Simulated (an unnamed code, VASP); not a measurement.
# CeFe2: VASP beside the unnamed code

Wanted: the spread between two codes on one cell, functional and k mesh. The two relaxations start from unlike cells of this crystal (the structure described is the unnamed code's start), so only their ends are compared.

Main program and level: unnamed code; plane waves, with VASP 6.6.1 beside it; LDA.

In doubt: a part-filled 4f shell, where there is one, can sit in one of many states, so energies may not be the lowest and differences between runs may mislead.

### Step 1. Starting point

Symmetry: Fd-3m, No. 227, cubic system. Conventional cell: a = 7.320 Å, b = 7.320 Å, c = 7.320 Å, α = 90.00°, β = 90.00°, γ = 90.00°. Ce has 12 Fe at 3.03 Å and 4 Ce at 3.17 Å nearest. Nearest to Fe lie 6 Fe at 2.59 Å and 6 Ce at 3.03 Å. Farther neighbours are not listed.

### Step 2. The unnamed code: relaxation of cell and atoms, LDA

The unnamed code runs on its default PAW (the set named soft_2) files.

The relaxed volume is the usual yardstick between codes: in a stiff, nearly cubic crystal its relative difference is about their pressure difference at one cell divided by the bulk modulus.

Contents of input.yaml:

```yaml
crystal:
  lattice:
    - [0.0, 3.66015, 3.66015]
    - [3.66015, 0.0, 3.66015]
    - [3.66015, 3.66015, 0.0]
  atoms:
    - { symbol: Ce, position: [0.0, 0.0, 0.0], spin: 1.0 }
    - { symbol: Ce, position: [0.25, 0.25, 0.25], spin: -1.0 }
    - { symbol: Fe, position: [0.625, 0.625, 0.625], spin: 4.0 }
    - { symbol: Fe, position: [0.125, 0.625, 0.625], spin: 4.0 }
    - { symbol: Fe, position: [0.625, 0.625, 0.125], spin: -4.0 }
    - { symbol: Fe, position: [0.625, 0.125, 0.625], spin: -4.0 }
kpoints:
  mp_grid: { grid: [6, 6, 6] }
hamiltonian:
  xc: lda
scf:
  occupations: { method: methfessel_paxton, width: 0.25 }
output:
  forces: true
  stress: true
  eigenvalues: true
  populations: true
magnetization:
  spin_polarized: true
relax:
  adjacent_minimum: "off"
  f_tol: 0.005
  max_steps: 60
  cell: { stress_tol: 0.03 }
```

Run with:

```bash
dft run input.yaml --threads 8 --pin off --max-ram 16384MiB --backend cpu --events-out ev --progress --plain --runs-dir out
```

Numbers of over 12 decimals in the logs are rounded to 6 here.

The program printed:

```text
Ce: projections on atomic orbitals take those of the free atom [Kr 4d10] 4f1 5s2 5p6 5d1 6s2, of charge +0.00 (hamiltonian.pseudopotentials.projection_atoms); the dataset's partial waves leave at most 1.4e-5 of an orbital's norm unspanned inside its sphere
Engine: dft, aarch64-unknown-linux-gnu
Pseudopotentials: kind: paw
Pseudopotential: Ce, paw, valence charge 12, recommended cutoff 420 eV (normal), Ce.paw
Pseudopotential: Fe, paw, valence charge 16, recommended cutoff 420 eV (normal), Fe.paw
Functional definition: SPW92
  exchange = slater_x
  correlation = pw_c
Crystal: 6 atoms, lattice volume = 98.068 Å³
Basis set: ecut = 420 eV, 1917 PW (Γ)
Bands: 64, of which v1, the nominal top of the filled ones, is band 44 counted from 1 (43 counted from 0)
Symmetry: 4 space group operations
Space group: Imm2 (ITA 44), of the structure as read, at distance tolerance 4.6e-5 Å
Magnetic group: BNS 109.242 (UNI 902), of the structure as read, at distance tolerance 4.6e-5 Å
k-points: 46 of 216 (time reversal used)
Non-local potential: Ce, projectors of the file, l = 0: 3, l = 1: 2, l = 2: 2, l = 3: 3
Non-local potential: Fe, projectors of the file, l = 0: 3, l = 1: 2, l = 2: 3, l = 3: 1
PAW form: soft (Blöchl's): semilocal exchange-correlation on the pseudo side does not see the compensation charge
PAW frozen core: Ce, regenerated for the run's functional, and the local potential with it (the file was generated under x = pbe(κ = 0.804, μ = 0.219515), c = pbe(β = 0.066725))
PAW frozen core: Fe, regenerated for the run's functional, and the local potential with it (the file was generated under x = pbe(κ = 0.804, μ = 0.219515), c = pbe(β = 0.066725))
PAW one-centre angular grid: Ce, 590 points (default); XC on 64 Gauss nodes
PAW one-centre angular grid: Fe, 590 points (default); XC on 64 Gauss nodes
Initial density: superposition of atomic densities (chi_scale 0.1, normalization cell, long waves kept (reshape's long-wave potential 0.00 eV rms))
Starting moments: Σ|m| = 18 μB on 6 of 6 sites
Starting magnetic order: altermagnet, d-wave, planar spin-momentum locking; spin-degenerate planes through Γ normal to [1 -1 1], [1 1 -1] of the run's lattice
Initial wavefunctions: pseudopotential atomic-orbital guess
Functional: x = slater, c = lda
SCF iter   1: F=—  HF=-30475.326520 eV  |F-HF|=—  |Δ(HF+E_count)|=         —  Δρ=1.14e-1 (↑1.14e-1 ↓1.14e-1)  dr2=2.12e1  dr2_m=3.71e0  M=0.000 μB ∫|m|=13.104 μB  β_m=0.30  ethr=3.10e-3  ⟨swp⟩=4.4  Hψ=22645  notcnv=0
Mixer restart at iter 1: flushing history
preconditioner: auto → Kerker (q_TF=auto, 2.679 Å⁻¹)  [metal: Δε(μ)=0.002 eV  Ē_g=7.862 eV  σ=0.250 eV  W_gap=0.00  n_scr=26 (ndim 8)  ℏωp=27.0 eV  f_vac=0.002  D(μ)=10.04/eV (n_scr^D=136)]
spin=Collinear: Kerker preconditioning applied to the charge; magnetization (m = ρ↑ − ρ↓) channel mixes plain (no charge-response kernel on spin).
SCF iter   2: F=—  HF=-30471.056152 eV  |F-HF|=—  |Δ(HF+E_count)|=    4.27e0  Δρ=7.22e-2 (↑7.22e-2 ↓7.22e-2)  dr2=6.40e0  dr2_m=2.13e0  M=-0.000 μB ∫|m|=12.545 μB  β_m=0.48  ethr=3.10e-3  ⟨swp⟩=3.4  Hψ=11976  notcnv=0  defer=370
SCF iter   3: F=—  HF=-30471.627535 eV  |F-HF|=—  |Δ(HF+E_count)|=   5.71e-1  Δρ=4.81e-2 (↑4.81e-2 ↓4.81e-2)  dr2=8.59e-1  dr2_m=1.83e0  M=0.000 μB ∫|m|=10.823 μB  β_m=0.68  ethr=3.10e-3  ⟨swp⟩=7.7  Hψ=20411  notcnv=0  defer=256
SCF iter   4: F=—  HF=-30473.330277 eV  |F-HF|=—  |Δ(HF+E_count)|=    1.70e0  Δρ=3.36e-2 (↑3.36e-2 ↓3.36e-2)  dr2=6.10e-1  dr2_m=9.39e-1  M=0.001 μB ∫|m|=9.305 μB  β_m=0.84  ethr=9.77e-4  ⟨swp⟩=4.5  Hψ=14473  notcnv=0  defer=214
SCF iter   5: F=—  HF=-30474.512734 eV  |F-HF|=—  |Δ(HF+E_count)|=    1.18e0  Δρ=2.29e-2 (↑2.29e-2 ↓2.28e-2)  dr2=8.73e-1  dr2_m=2.28e-1  M=0.002 μB ∫|m|=7.505 μB  β_m=0.90  ethr=6.93e-4  ⟨swp⟩=4.6  Hψ=12995  notcnv=0  defer=73
SCF iter   6: F=—  HF=-30474.701451 eV  |F-HF|=—  |Δ(HF+E_count)|=   1.89e-1  Δρ=1.37e-2 (↑1.34e-2 ↓1.37e-2)  dr2=2.32e-1  dr2_m=1.04e-1  M=0.003 μB ∫|m|=6.800 μB  β_m=0.95  ethr=6.93e-4  ⟨swp⟩=3.8  Hψ=10838  notcnv=0  defer=17
SCF iter   7: F=—  HF=-30474.782598 eV  |F-HF|=—  |Δ(HF+E_count)|=         —  Δρ=1.54e-2 (↑1.54e-2 ↓1.41e-2)  dr2=1.76e-2  dr2_m=1.91e-1  M=-0.005 μB ∫|m|=5.457 μB  β_m=0.95  ethr=2.64e-4  ⟨swp⟩=3.3  Hψ=11680  notcnv=0  defer=10
Mixer restart at iter 7: flushing history
SCF iter   8: F=—  HF=-30474.790973 eV  |F-HF|=—  |Δ(HF+E_count)|=         —  Δρ=1.03e-2 (↑7.23e-3 ↓1.03e-2)  dr2=1.40e-2  dr2_m=6.57e-2  M=0.021 μB ∫|m|=5.087 μB  β_m=0.95  ethr=2.01e-5  ⟨swp⟩=2.3  Hψ=11402  notcnv=0  defer=8
Mixer restart at iter 8: flushing history
SCF iter   9: F=—  HF=-30474.790821 eV  |F-HF|=—  |Δ(HF+E_count)|=   1.52e-4  Δρ=7.04e-3 (↑7.04e-3 ↓5.62e-3)  dr2=8.93e-2  dr2_m=1.12e-2  M=-0.043 μB ∫|m|=4.946 μB  β_m=0.97  ethr=1.59e-5  ⟨swp⟩=2.8  Hψ=12710  notcnv=0  defer=7
[...]
SCF iter  12: F=—  HF=-30475.743406 eV  |F-HF|=—  |Δ(HF+E_count)|=   1.59e-9  S|Δr|=    0.00e0  Δρ=3.56e-7 (↑3.56e-7 ↓2.92e-7)  dr2=1.75e-11  dr2_m=7.53e-11  M=-0.000 μB ∫|m|=0.000 μB  β_m=0.87  ethr=1.00e-12  ⟨swp⟩=6.0  Hψ=31770  notcnv=0
SCF iter  13: F=—  HF=-30475.743406 eV  |F-HF|=—  |Δ(HF+E_count)|=  9.09e-11  S|Δr|=    0.00e0  Δρ=3.32e-7 (↑3.32e-7 ↓1.16e-7)  dr2=1.74e-10  dr2_m=1.36e-11  M=-0.000 μB ∫|m|=0.000 μB  β_m=0.93  ethr=1.00e-12  ⟨swp⟩=6.0  Hψ=25891  notcnv=0
SCF iter  14: F=—  HF=-30475.743406 eV  |F-HF|=—  |Δ(HF+E_count)|=  6.55e-11  S|Δr|=    0.00e0  Δρ=3.21e-7 (↑2.54e-7 ↓3.21e-7)  dr2=1.09e-11  dr2_m=6.15e-11  M=-0.000 μB ∫|m|=0.000 μB  β_m=0.97  ethr=1.00e-12  ⟨swp⟩=4.8  Hψ=26463  notcnv=0
SCF iter  15: F=—  HF=-30475.743406 eV  |F-HF|=—  |Δ(HF+E_count)|=  7.64e-11  S|Δr|=    0.00e0  Δρ=1.99e-7 (↑1.11e-7 ↓1.99e-7)  dr2=5.53e-11  dr2_m=8.78e-12  M=-0.000 μB ∫|m|=0.000 μB  β_m=0.98  ethr=1.00e-12  ⟨swp⟩=6.0  Hψ=25289  notcnv=0
SCF iter  16: F=-30475.743406 eV  HF=-30475.743406 eV  |F-HF|=1.09e-11  |Δ(HF+E_count)|=  1.09e-11  S|Δr|=    0.00e0  Δρ=7.52e-8 (↑7.52e-8 ↓1.86e-8)  dr2=7.38e-12  dr2_m=9.65e-13  M=-0.000 μB ∫|m|=0.000 μB  ethr=1.00e-12  ⟨swp⟩=4.3  Hψ=24817  notcnv=0
the starting moments were not kept: the SCF closed with an absolute magnetisation of 1.0e-5 μB, where they sum to 18 μB in size (6 sites). That is at most 0.1 of that sum.
SCF 26 converged in 16 iterations: F = -30475.743406 eV  dr2 = 7.38e-12
relax step  26: F+E_penalty+E_count = -30475.74340610 eV  Δ(F+E_penalty+E_count) = -1.340e-4 eV  max|allowed force component| = 5.888e-4 eV/Å  Δτ_max = 0.0000 Å  P = -0.008 GPa  Ω = 82.766 Å³  stress off target by 1.46e-2 GPa  SCF on the basis re-selected at this cell (its energy is not comparable with the rows above)  (16 SCF iters)
basis re-selected at this cell: Δ(F+E_penalty+E_count) = -1.340e-4 eV, ΔP = +0.004 GPa vs the last step (what re-selecting the basis moved, of the pressure what is left beyond the Pulay correction that the steps carried, after the strain that the cell walked since its last selection, with what the two solves' SCF thresholds leave and, on support functions, any second-order correction that the steps lacked; it is no m [...]
SCF converged after 16 iterations
Stability not checked: this state was not tested for a lower state beside it, because cold or Methfessel-Paxton smearing, or corrected tetrahedra, fill the levels in a way that the test cannot read (fill_not_monotonic; see scf.lower_state_search)
Magnetization: -0.0000 μB (44.0000 up, 44.0000 down)
Absolute magnetization: 0.0000 μB (∫|ρ↑−ρ↓|, with the PAW one-centre terms)
Spin contamination: 0.0000 ħ² per cell (⟨S²⟩ above its minimum at these occupations)
Per-site moments (μB) at R_I (Å): [(8.497781383453841e-7, 1.112939), (8.499593159009427e-7, 1.112939), (-7.724706892780316e-7, 0.906678), (-7.724706891890282e-7, 0.906678), (-3.3321972239951763e-6, 1.033429), (-3.332197223587431e-6, 1.033429)]
Free energy (F): -30475.743406 eV
Harris-Foulkes:  -30475.743406 eV  (|F-HF|=1.09e-11)
Internal energy: -30475.754450 eV  (E = F + TS)
E sigma→0 (E₀):  -30475.746167 eV
Entropy (-TS):   0.011043 eV (1.841 meV/atom)
Fermi energy:    20.435887 eV
Step filling:    the computed levels leave a gap of 0.0040 eV = 0.0 smearing widths at the electron count; against every level under it full and every level over it empty, smearing changes F+E_penalty+E_count by -2.046 meV and its σ→0 estimate by -4.807 meV
--- Per-component energies (eV) ---
  E_band       = -563.312423
  E_kinetic    = 2198.890272
  E_local      = -10139.543523  (includes V_loc(G=0)·N_el)
  E_nonlocal   = 798.245944
  E_hartree    = 4417.220042
  E_xc         = -928.702909
  E_vxc        = -1123.219963  (∫ρ·V_xc dr)
  E_paw        = -15824.354762  (= ΣΔE_a)
  E_vpaw       = -1132.128641  (= ΣTr[D̂ρ^β])
  E_aug_tail   = 0.003185  (compensation charges beyond the density's cutoff)
  E_ewald      = -10999.989541
  E_core_change = 2.476843  (= ΣΔE_core)
  E_smearing   = 0.011043  (= −TS)
  E_closure    = 0.000000  (closes the sum)
  Σ components = -30475.743406   (vs F -30475.743406, Δ=0.00e0)
--- Forces (eV/Å), atoms counted from 1 ---
  atom   1  Ce     0.00057054    -0.00000000     0.00000000
  atom   2  Ce    -0.00058886     0.00000000    -0.00000000
  atom   3  Fe     0.00001002    -0.00000598    -0.00000598
  atom   4  Fe     0.00001002     0.00000598     0.00000598
  atom   5  Fe    -0.00000104    -0.00000373     0.00000373
  atom   6  Fe    -0.00000104     0.00000373    -0.00000373
  max |Σ_I F_I| component: 3.61e-7 eV/Å
--- Stress (GPa, compression-positive) ---
       -0.014573      -0.000000       0.000000
       -0.000000      -0.004310      -0.007472
        0.000000      -0.007472      -0.004310
  P = ⅓ Tr σ = -0.0077 GPa (-0.077 kbar)
--- Band table (eV; the first three rows and the last of 92) ---
  k-point 0 ↑: bands = [... 40 lower, 20.1162, 20.2366, 20.7186, 20.7443, 20.8405, 21.0264, 21.0314, 21.1114, ... 16 higher]
  k-point 1 ↑: bands = [... 40 lower, 20.1026, 20.2035, 20.3429, 20.7592, 20.7744, 20.8181, 21.0081, 21.0947, ... 16 higher]
  k-point 2 ↑: bands = [... 40 lower, 19.8653, 20.0678, 20.3680, 20.6074, 20.6257, 20.7716, 20.9208, 20.9350, ... 16 higher]
  k-point 45 ↓: bands = [... 40 lower, 19.5287, 19.7378, 20.0784, 20.0842, 20.4323, 20.6428, 21.1693, 21.2083, ... 16 higher]
--- Relaxed structure (23 steps of the walk, 21 accepted, 3 SCFs on fresh bases) ---
  F+E_penalty+E_count = -30475.74340610 eV   max|allowed force component| = 5.888e-4 eV/Å   (the final SCF, on the basis selected at the relaxed cell)
  cell:  # Å, volume = 82.7663 Å³
    - [0, 3.108453, 3.108453]
    - [3.728035, -0.231313, 3.339765]
    - [3.728035, 3.339765, -0.231313]
  atoms:
    - { symbol: Ce, position: [0.0010524, -0.0010524, -0.0010524] }
    - { symbol: Ce, position: [0.248947, 0.251053, 0.251053] }
    - { symbol: Fe, position: [0.625000, 0.625000, 0.625000] }
    - { symbol: Fe, position: [0.125000, 0.625000, 0.625000] }
    - { symbol: Fe, position: [0.625000, 0.625000, 0.125000] }
    - { symbol: Fe, position: [0.625000, 0.125000, 0.625000] }
--- Löwdin populations: 6 sites ---
  site symbol       q [e]    m [muB]
     0     Ce     12.4307     0.0000
     1     Ce     12.4307     0.0000
     2     Fe     15.6571    -0.0000
     3     Fe     15.6571    -0.0000
     4     Fe     15.6619    -0.0000
     5     Fe     15.6619    -0.0000
  spilling = 0.005688 (of n_electrons = 88.000000)
```

It took 11 min on 8 threads of Arm Neoverse V1, shared host; peak memory 1.1 GiB.

(Part 1 of 2 ends here.)

[Lines on the potential files, build, host, timing and source positions are cut from VASP's logs without a mark.]

[Logs are printed without paths, hosts, clocks, repeated set-up lines and the standing remarks that a program may print on its own settings, such as how far it seeks lower states.]

[Hosts, paths, dates, database ids (printed as entryN), source tags and the programs' standing remarks are cut or masked in the printed files.]

[VASP runs that did not converge can be left out without a line of their own.]
